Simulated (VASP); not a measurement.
# CeO2: the band gap up a ladder of functionals

How does the gap of CeO2 depend on the functional? The levels: LDA, PBEsol, PBE, r2SCAN, TB-mBJ, AM05, SCAN, HSE06, PBE0, HSEsol, PBE-EpsX, HSE03, PBE + SOC, HSE06 + SOC and TB-mBJ + SOC. The start is a cell from a database of measured crystal structures.

Program: VASP 6.6.1. Level of theory: PBE, DFT+U (Ce f 6 eV), spin-polarised from a ferromagnetic start (one magnetic atom a cell); plane waves and PAW (Ce, O), in the first sound run; inputs show where later runs differ. Results are calculated unless marked as measured.

## Step 1: Starting point

The structure is cubic, space group Fm-3m (No. 225). Conventional cell: a = 5.407 Å, b = 5.407 Å, c = 5.407 Å, α = 90.00°, β = 90.00°, γ = 90.00°. Nearest to Ce lie 8 O at 2.34 Å. Nearest to O lie 4 Ce at 2.34 Å. Farther neighbours and most contacts between anions are not listed.

Coordinates:

```
Ce O
1.0
     0.00000    2.70365    2.70365
     2.70365    0.00000    2.70365
     2.70365    2.70365    0.00000
Ce O
1 2
Direct
  0.00000 0.00000 0.00000
  0.25000 0.25000 0.25000
  0.75000 0.75000 0.75000
```

## Step 2: Magnetic order: ferromagnetic

The properties of a magnet depend on its order, so a few collinear patterns are compared first on the cell as listed, beginning with all moments parallel. PBE, the usual starting point, adds the gradient of the density. A Hubbard U penalises fractional filling of the localised shell, which semilocal functionals favour.

INCAR

```
SYSTEM = CeO2
PREC = Accurate
ENCUT = 520
EDIFF = 1E-06
NELM = 150
ISMEAR = -1
SIGMA = 0.05
LREAL = .FALSE.
ALGO = Normal
GGA = PE
NBANDS = 20
ISPIN = 2
MAGMOM = 1 0 0
LDAU = .TRUE.
LDAUTYPE = 2
LDAUL = 3 -1
LDAUU = 6 0
LDAUJ = 0 0
LDAUPRINT = 1
LASPH = .TRUE.
LMAXMIX = 6
AMIX = 0.2
BMIX = 1E-04
AMIX_MAG = 0.8
BMIX_MAG = 1E-04
LORBIT = 11
LWAVE = .FALSE.
LCHARG = .FALSE.
KPAR = 8
ISIF = 2
```

POSCAR

```
CeO2
1.0
    0.0000000000      2.7036500000      2.7036500000
    2.7036500000      0.0000000000      2.7036500000
    2.7036500000      2.7036500000      0.0000000000
Ce O
1 2
Direct
    0.0000000000      0.0000000000      0.0000000000
    0.2500000000      0.2500000000      0.2500000000
    0.7500000000      0.7500000000      0.7500000000
```

KPOINTS

```
Automatic mesh
0
Gamma
7 7 7
0 0 0
```

The projector-augmented-wave data sets are Ce and O (PBE family, release 64).

On the command line:

```bash
$ mpirun -np 8 vasp_std
```

Numbers of over 12 decimals in the logs are rounded to 6 here.

What it wrote:

```text
[banner, memory and clock lines left out]
running    8 mpi-ranks, on    1 nodes
 distrk:  each k-point on    1 cores,    8 groups
 distr:  one band on    1 cores,    1 groups

 POSCAR found type information on POSCAR CeO
 POSCAR found :  2 types and       3 ions
|                                                                             |
|           W    W    AA    RRRRR   N    N  II  N    N   GGGG   !!!           |
|           W    W   A  A   R    R  NN   N  II  NN   N  G    G  !!!           |
|           W    W  A    A  R    R  N N  N  II  N N  N  G       !!!           |
|           W WW W  AAAAAA  RRRRR   N  N N  II  N  N N  G  GGG   !            |
|           WW  WW  A    A  R   R   N   NN  II  N   NN  G    G                |
|           W    W  A    A  R    R  N    N  II  N    N   GGGG   !!!           |
|                                                                             |
|     For optimal performance we recommend to set                             |
|       NCORE = 2 up to number-of-cores-per-socket                            |
|     NCORE specifies how many cores store one orbital (NPAR=cpu/NCORE).      |
|     This setting can greatly improve the performance of VASP for DFT.       |
|     The default, NCORE=1 might be grossly inefficient on modern             |
|     multi-core architectures or massively parallel machines. Do your        |
|     Unfortunately you need to use the default for GW and RPA                |
|     calculations (for HF NCORE is supported but not extensively tested      |
|     yet).                                                                   |
|                                                                             |

 LDA part: xc-table for (Slater+PW92), standard interpolation
 POSCAR, INCAR and KPOINTS ok, starting setup
 FFT: planning ... GRIDC
 FFT: planning ... GRID_SOFT
 FFT: planning ... GRID
 WAVECAR not read
 entering main loop
       N       E                     dE             d eps       ncg     rms          rms(c)
DAV:   1     0.255534635161E+03    0.25553E+03   -0.10958E+04  1632   0.154E+03
DAV:   2     0.979311759542E+01   -0.24574E+03   -0.20910E+03  2004   0.293E+02
DAV:   3    -0.292698315265E+02   -0.39063E+02   -0.36023E+02  1884   0.146E+02
DAV:   4    -0.307613365034E+02   -0.14915E+01   -0.14894E+01  2544   0.264E+01
DAV:   5    -0.308256964034E+02   -0.64360E-01   -0.64343E-01  2468   0.459E+00    0.262E+01
DAV:   6    -0.246261580687E+02    0.61995E+01   -0.13541E+01  2584   0.258E+01    0.183E+01
DAV:   7    -0.241528589797E+02    0.47330E+00   -0.77825E+00  2440   0.239E+01    0.736E+00
DAV:   8    -0.243932177162E+02   -0.24036E+00   -0.55666E+00  2420   0.311E+01    0.130E+01
DAV:   9    -0.240605971911E+02    0.33262E+00   -0.61926E-01  2488   0.852E+00    0.300E+00
DAV:  10    -0.239513692049E+02    0.10923E+00   -0.12236E+00  2460   0.985E+00    0.209E+00
DAV:  11    -0.239442165292E+02    0.71527E-02   -0.83109E-02  2076   0.240E+00    0.133E+00
DAV:  12    -0.239358872259E+02    0.83293E-02   -0.14926E-02  2864   0.106E+00    0.940E-01
DAV:  13    -0.239324424892E+02    0.34447E-02   -0.34853E-03  2452   0.653E-01    0.519E-01
DAV:  14    -0.239287747188E+02    0.36678E-02   -0.17537E-02  2432   0.127E+00    0.717E-02
DAV:  15    -0.239288573784E+02   -0.82660E-04   -0.10741E-03  1752   0.242E-01    0.409E-02
DAV:  16    -0.239288596103E+02   -0.22320E-05   -0.10501E-04  3016   0.499E-02    0.261E-02
DAV:  17    -0.239288595119E+02    0.98464E-07   -0.76991E-06  2228   0.241E-02
   1 F= -.23928860E+02 E0= -.23928860E+02  d E =-.839579E-11  mag=     0.0000
```

Elapsed: 12 s, on 8 MPI ranks of Intel Xeon 6975P-C (Granite Rapids), shared host; peak memory 1.6 GiB; 92 s of CPU time.

Lines that name or quote the potential files are left out of all logs, and their timing lines are given in words.

OUTCAR, selected parts (step 2):

```text
ion  position               nearest neighbor table
   1  0.000  0.000  0.000-   3 2.34   3 2.34   3 2.34   2 2.34   3 2.34   2 2.34   2 2.34   2 2.34

  LATTYP: Found a face centered cubic cell.
 ALAT       =     5.4073000000

 Subroutine GETGRP returns: Found 48 space group operations
 (whereof 48 operations were pure point group operations)

The static configuration has the point symmetry O_h .

 Found     20 irreducible k-points:

   k-points           NKPTS =     20   k-points in BZ     NKDIM =     20   number of bands    NBANDS=     20

   dimension x,y,z NGX =    28 NGY =   28 NGZ =   28
   dimension x,y,z NGXF=    56 NGYF=   56 NGZF=   56

   ENCUT  =  520.0 eV  38.22 Ry    6.18 a.u.   7.11  7.11  7.11*2*pi/ulx,y,z

   NELECT =      24.0000    total number of electrons

 k-points in reciprocal lattice and weights: Automatic mesh
   0.00000000  0.00000000  0.00000000       0.003
   0.14285714  0.00000000  0.00000000       0.023
   0.28571429  0.00000000  0.00000000       0.023
   0.42857143  0.00000000  0.00000000       0.023
   0.14285714  0.14285714  0.00000000       0.017
   0.28571429  0.14285714  0.00000000       0.070
   0.42857143  0.14285714  0.00000000       0.070
  -0.42857143  0.14285714  0.00000000       0.070
  -0.28571429  0.14285714  0.00000000       0.070
[...]
-0.42857143  0.42857143  0.14285714       0.070
  -0.28571429  0.42857143  0.14285714       0.070

atom =   1  type =  1  l = 3

 onsite density matrix

spin component  1

  0.0371 -0.0000  0.0094 -0.0000  0.0000  0.0000  0.0000
 -0.0000  0.1345 -0.0000 -0.0000  0.0000 -0.0000 -0.0000
  0.0094 -0.0000  0.0323 -0.0000 -0.0000  0.0000 -0.0000
 -0.0000 -0.0000 -0.0000  0.0444 -0.0000 -0.0000 -0.0000
  0.0000  0.0000 -0.0000 -0.0000  0.0323  0.0000 -0.0094
  0.0000 -0.0000  0.0000 -0.0000  0.0000  0.0250 -0.0000
  0.0000 -0.0000 -0.0000 -0.0000 -0.0094 -0.0000  0.0371

spin component  2

  0.0371 -0.0000  0.0094 -0.0000  0.0000  0.0000  0.0000
 -0.0000  0.1346 -0.0000 -0.0000  0.0000 -0.0000 -0.0000
  0.0094 -0.0000  0.0323 -0.0000 -0.0000  0.0000 -0.0000
 -0.0000 -0.0000 -0.0000  0.0444 -0.0000 -0.0000 -0.0000
  0.0000  0.0000 -0.0000 -0.0000  0.0323  0.0000 -0.0094
  0.0000 -0.0000  0.0000 -0.0000  0.0000  0.0250 -0.0000
  0.0000 -0.0000 -0.0000 -0.0000 -0.0094 -0.0000  0.0371

 occupancies and eigenvectors

  o =  0.0250  v =  0.0000  0.0000  0.0000  0.0000  0.0000  0.0000  0.0000  0.0003 -0.0000 -0.0004  0.0000  0.0002  1.0000  0.0002      0.0000  0.0000  0.0000  0.0000  0.0000  0.0000  0.0000  0.0000  0.0000  0.0000  0.0000  0.0000  0.0000  0.0000
  o =  0.0250  v =  0.0000  0.0000  0.0000  0.0000  0.0000  0.0000  0.0000 -0.0268  0.0000  0.0346 -0.0000  0.7898 -0.0002  0.6118      0.0000  0.0000  0.0000  0.0000  0.0000  0.0000  0.0000  0.0000  0.0000  0.0000  0.0000  0.0000  0.0000  0.0000
  o =  0.0250  v =  0.0000  0.0000  0.0000  0.0000  0.0000  0.0000  0.0000  0.6118 -0.0000 -0.7898 -0.0000  0.0346 -0.0005  0.0268      0.0000  0.0000  0.0000  0.0000  0.0000  0.0000  0.0000  0.0000  0.0000  0.0000  0.0000  0.0000  0.0000  0.0000
  o =  0.0250  v =  0.0003 -0.0000 -0.0004  0.0000  0.0001  1.0000  0.0001  0.0000  0.0000  0.0000  0.0000  0.0000  0.0000  0.0000      0.0000  0.0000  0.0000  0.0000  0.0000  0.0000  0.0000  0.0000  0.0000  0.0000  0.0000  0.0000  0.0000  0.0000
  o =  0.0250  v = -0.0264 -0.0000  0.0341  0.0000  0.7898 -0.0002  0.6118  0.0000  0.0000  0.0000  0.0000  0.0000  0.0000  0.0000      0.0000  0.0000  0.0000  0.0000  0.0000  0.0000  0.0000  0.0000  0.0000  0.0000  0.0000  0.0000  0.0000  0.0000
  o =  0.0250  v =  0.6118 -0.0000 -0.7898 -0.0000  0.0341 -0.0006  0.0264  0.0000  0.0000  0.0000  0.0000  0.0000  0.0000  0.0000      0.0000  0.0000  0.0000  0.0000  0.0000  0.0000  0.0000  0.0000  0.0000  0.0000  0.0000  0.0000  0.0000  0.0000
  o =  0.0444  v =  0.0140 -0.0000  0.0108  0.0003  0.6123 -0.0000 -0.7904  0.0000  0.0000  0.0000  0.0000  0.0000  0.0000  0.0000      0.0000  0.0000  0.0000  0.0000  0.0000  0.0000  0.0000  0.0000  0.0000  0.0000  0.0000  0.0000  0.0000  0.0000
  o =  0.0444  v = -0.7904 -0.0000 -0.6123 -0.0031  0.0108 -0.0000 -0.0140  0.0000  0.0000  0.0000  0.0000  0.0000  0.0000  0.0000      0.0000  0.0000  0.0000  0.0000  0.0000  0.0000  0.0000  0.0000  0.0000  0.0000  0.0000  0.0000  0.0000  0.0000
  o =  0.0444  v =  0.0025  0.0000  0.0019 -1.0000  0.0001  0.0000 -0.0002  0.0000  0.0000  0.0000  0.0000  0.0000  0.0000  0.0000      0.0000  0.0000  0.0000  0.0000  0.0000  0.0000  0.0000  0.0000  0.0000  0.0000  0.0000  0.0000  0.0000  0.0000
  o =  0.0444  v =  0.0000  0.0000  0.0000  0.0000  0.0000  0.0000  0.0000 -0.0104  0.0000 -0.0081  0.0001 -0.6123 -0.0000  0.7905      0.0000  0.0000  0.0000  0.0000  0.0000  0.0000  0.0000  0.0000  0.0000  0.0000  0.0000  0.0000  0.0000  0.0000
  o =  0.0444  v =  0.0000  0.0000  0.0000  0.0000  0.0000  0.0000  0.0000  0.7905 -0.0000  0.6123  0.0001 -0.0081  0.0000  0.0104      0.0000  0.0000  0.0000  0.0000  0.0000  0.0000  0.0000  0.0000  0.0000  0.0000  0.0000  0.0000  0.0000  0.0000
  o =  0.0444  v =  0.0000  0.0000  0.0000  0.0000  0.0000  0.0000  0.0000  0.0001 -0.0000  0.0000 -1.0000 -0.0001  0.0000  0.0001      0.0000  0.0000  0.0000  0.0000  0.0000  0.0000  0.0000  0.0000  0.0000  0.0000  0.0000  0.0000  0.0000  0.0000
  o =  0.1345  v =  0.0000  1.0000 -0.0000  0.0000  0.0000 -0.0000 -0.0000  0.0000  0.0000  0.0000  0.0000  0.0000  0.0000  0.0000      0.0000  0.0000  0.0000  0.0000  0.0000  0.0000  0.0000  0.0000  0.0000  0.0000  0.0000  0.0000  0.0000  0.0000
  o =  0.1346  v =  0.0000  0.0000  0.0000  0.0000  0.0000  0.0000  0.0000  0.0000  1.0000 -0.0000 -0.0000  0.0000  0.0000 -0.0000      0.0000  0.0000  0.0000  0.0000  0.0000  0.0000  0.0000  0.0000  0.0000  0.0000  0.0000  0.0000  0.0000  0.0000

 average (electrostatic) potential at core
       1 -78.6973       2 -67.5034       3 -67.5034

 E-fermi :   6.9097

 spin component 1
 k-point     1 :       0.0000    0.0000    0.0000
  band No.  band energies     occupation
    ...
      8       1.6482      1.00000
      9       1.6482      1.00000
     10       5.2959      1.00000
     11       5.2959      1.00000
     12       5.2959      1.00000
     13       8.4785      0.00000
     14       8.8828      0.00000
     15       8.8828      0.00000
     16       8.8828      0.00000
     17       9.2509      0.00000
    ...

 k-point     2 :       0.1429    0.0000    0.0000
  band No.  band energies     occupation
    ...
      8       1.8419      1.00000
      9       2.1797      1.00000
     10       5.0609      1.00000
     11       5.1725      1.00000
     12       5.1725      1.00000
     13       8.4991      0.00000
     14       8.8479      0.00000
     15       8.8479      0.00000
     16       8.8846      0.00000
     17       9.1038      0.00000
    ...

 k-point     3 :       0.2857    0.0000    0.0000
  band No.  band energies     occupation
    ...
      8       2.2472      1.00000
      9       3.3449      1.00000
     10       4.6757      1.00000
     11       4.9979      1.00000
     12       4.9979      1.00000
     13       8.5289      0.00000
     14       8.7496      0.00000
     15       8.7496      0.00000
     16       8.8372      0.00000
     17       8.8885      0.00000
    ...

 k-point     4 :       0.4286    0.0000    0.0000
  band No.  band energies     occupation
    ...
      8       2.5093      1.00000
      9       4.2337      1.00000
     10       4.4850      1.00000
     11       5.0008      1.00000
     12       5.0008      1.00000
     13       8.3488      0.00000
     14       8.6894      0.00000
     15       8.6894      0.00000
     16       8.8509      0.00000
     17       8.8917      0.00000
    ...

 k-point     5 :       0.1429    0.1429    0.0000
  band No.  band energies     occupation
    ...
      8       1.9837      1.00000
      9       2.2471      1.00000
     10       4.3982      1.00000
     11       5.4251      1.00000
     12       5.4251      1.00000
     13       8.5091      0.00000
     14       8.8067      0.00000
     15       8.8862      0.00000
     16       8.8862      0.00000
     17       9.0031      0.00000
    ...

 k-point     6 :       0.2857    0.1429    0.0000
  band No.  band energies     occupation
    ...
      8       2.3928      1.00000
      9       3.1898      1.00000
     10       3.7836      1.00000
     11       5.3726      1.00000
     12       5.4020      1.00000
     13       8.5645      0.00000
     14       8.7223      0.00000
     15       8.7880      0.00000
     16       8.8787      0.00000
     17       8.9637      0.00000
    ...

  Total        2.8189294      2.8189294      2.8189294      0.0000000     -0.0000000      0.0000000
  in kB      114.2650411    114.2650411    114.2650411      0.0000000     -0.0000000      0.0000000
  external PRESSURE =     114.2650411 kB  Pullay stress =       0.0000000 kB

  energy-cutoff  :      520.00
  volume of cell :       39.53
      direct lattice vectors                 reciprocal lattice vectors
     0.000000000  2.703650000  2.703650000    -0.184935180  0.184935180  0.184935180
     2.703650000  0.000000000  2.703650000     0.184935180 -0.184935180  0.184935180
     2.703650000  2.703650000  0.000000000     0.184935180  0.184935180 -0.184935180

 POSITION                                       TOTAL-FORCE (eV/Angst)
 -----------------------------------------------------------------------------------
      0.00000      0.00000      0.00000        -0.000000     -0.000000      0.000000
      1.35183      1.35183      1.35183        -0.000000     -0.000000     -0.000000
      4.05548      4.05548      4.05548         0.000000      0.000000      0.000000
 -----------------------------------------------------------------------------------
    total drift:                                0.000000      0.000000      0.000000

  FREE ENERGIE OF THE ION-ELECTRON SYSTEM (eV)
  ---------------------------------------------------
  free  energy   TOTEN  =       -23.9288595119 eV

  energy  without entropy=      -23.9288595119  energy(sigma->0) =      -23.92885951

 total charge
# of ion       s       p       d       f       tot
--------------------------------------------------
    1        2.015   5.828   0.992   0.673   9.508
    2        1.574   3.475   0.000   0.000   5.049
    3        1.574   3.475   0.000   0.000   5.049
--------------------------------------------------
tot          5.163  12.778   0.992   0.673  19.606

 magnetization (x)
# of ion       s       p       d       f       tot
--------------------------------------------------
    1       -0.000   0.000  -0.000  -0.000  -0.000
    2       -0.000   0.000   0.000   0.000   0.000
    3       -0.000   0.000   0.000   0.000   0.000
--------------------------------------------------
tot         -0.000   0.000  -0.000  -0.000   0.000

[... 6 further parts left out ...]
```

The gap is read on the k-mesh alone, so it is an upper bound where the band edges lie off the mesh. DFT+U on an f shell has many metastable occupations, and no search among them was made. At this level the cell is under a pressure of 11.4 GPa, so at these settings it is away from equilibrium.

This step gave:

| Item | Value |
| --- | --- |
| SCF cycles | 17 |
| electrons | 24 |
| bands | 20 |
| irreducible k-points | 20 |
| symmetry operations | 48 |
| free energy (TOTEN) | -23.93 eV |
| Fermi energy | 6.910 eV |
| pressure | 11.43 GPa |
| metallic | no |
| valence top at k | -0.2857, 0.2857, 0 |
| conduction bottom at k | 0.4286, 0, 0 |
| least direct gap at k | -0.2857, 0.2857, 0 |
| gap on the k-mesh | 2.633 eV |
| least direct gap on the k-mesh | 2.771 eV |

The spin moment in the PAW sphere vanishes on all atoms.

The moments fall under 0.1 μB, and the mesh shows a gap of 2.63 eV.

(Continued in part 2 of 12.)

[Lines on the potential files, build, host, timing and source positions are cut from VASP's logs without a mark.]

[Logs are printed without paths, hosts, clocks, repeated set-up lines and the standing remarks that a program may print on its own settings, such as how far it seeks lower states.]

[Hosts, paths, dates, database ids (printed as entryN), source tags and the programs' standing remarks are cut or masked in the printed files.]

[A measured line is paired with the nearest computed mode of its activity, which favours agreement.]

[In band tables of VASP the shares of atoms and orbitals are scaled to a sum of 1 inside the atoms' spheres.]
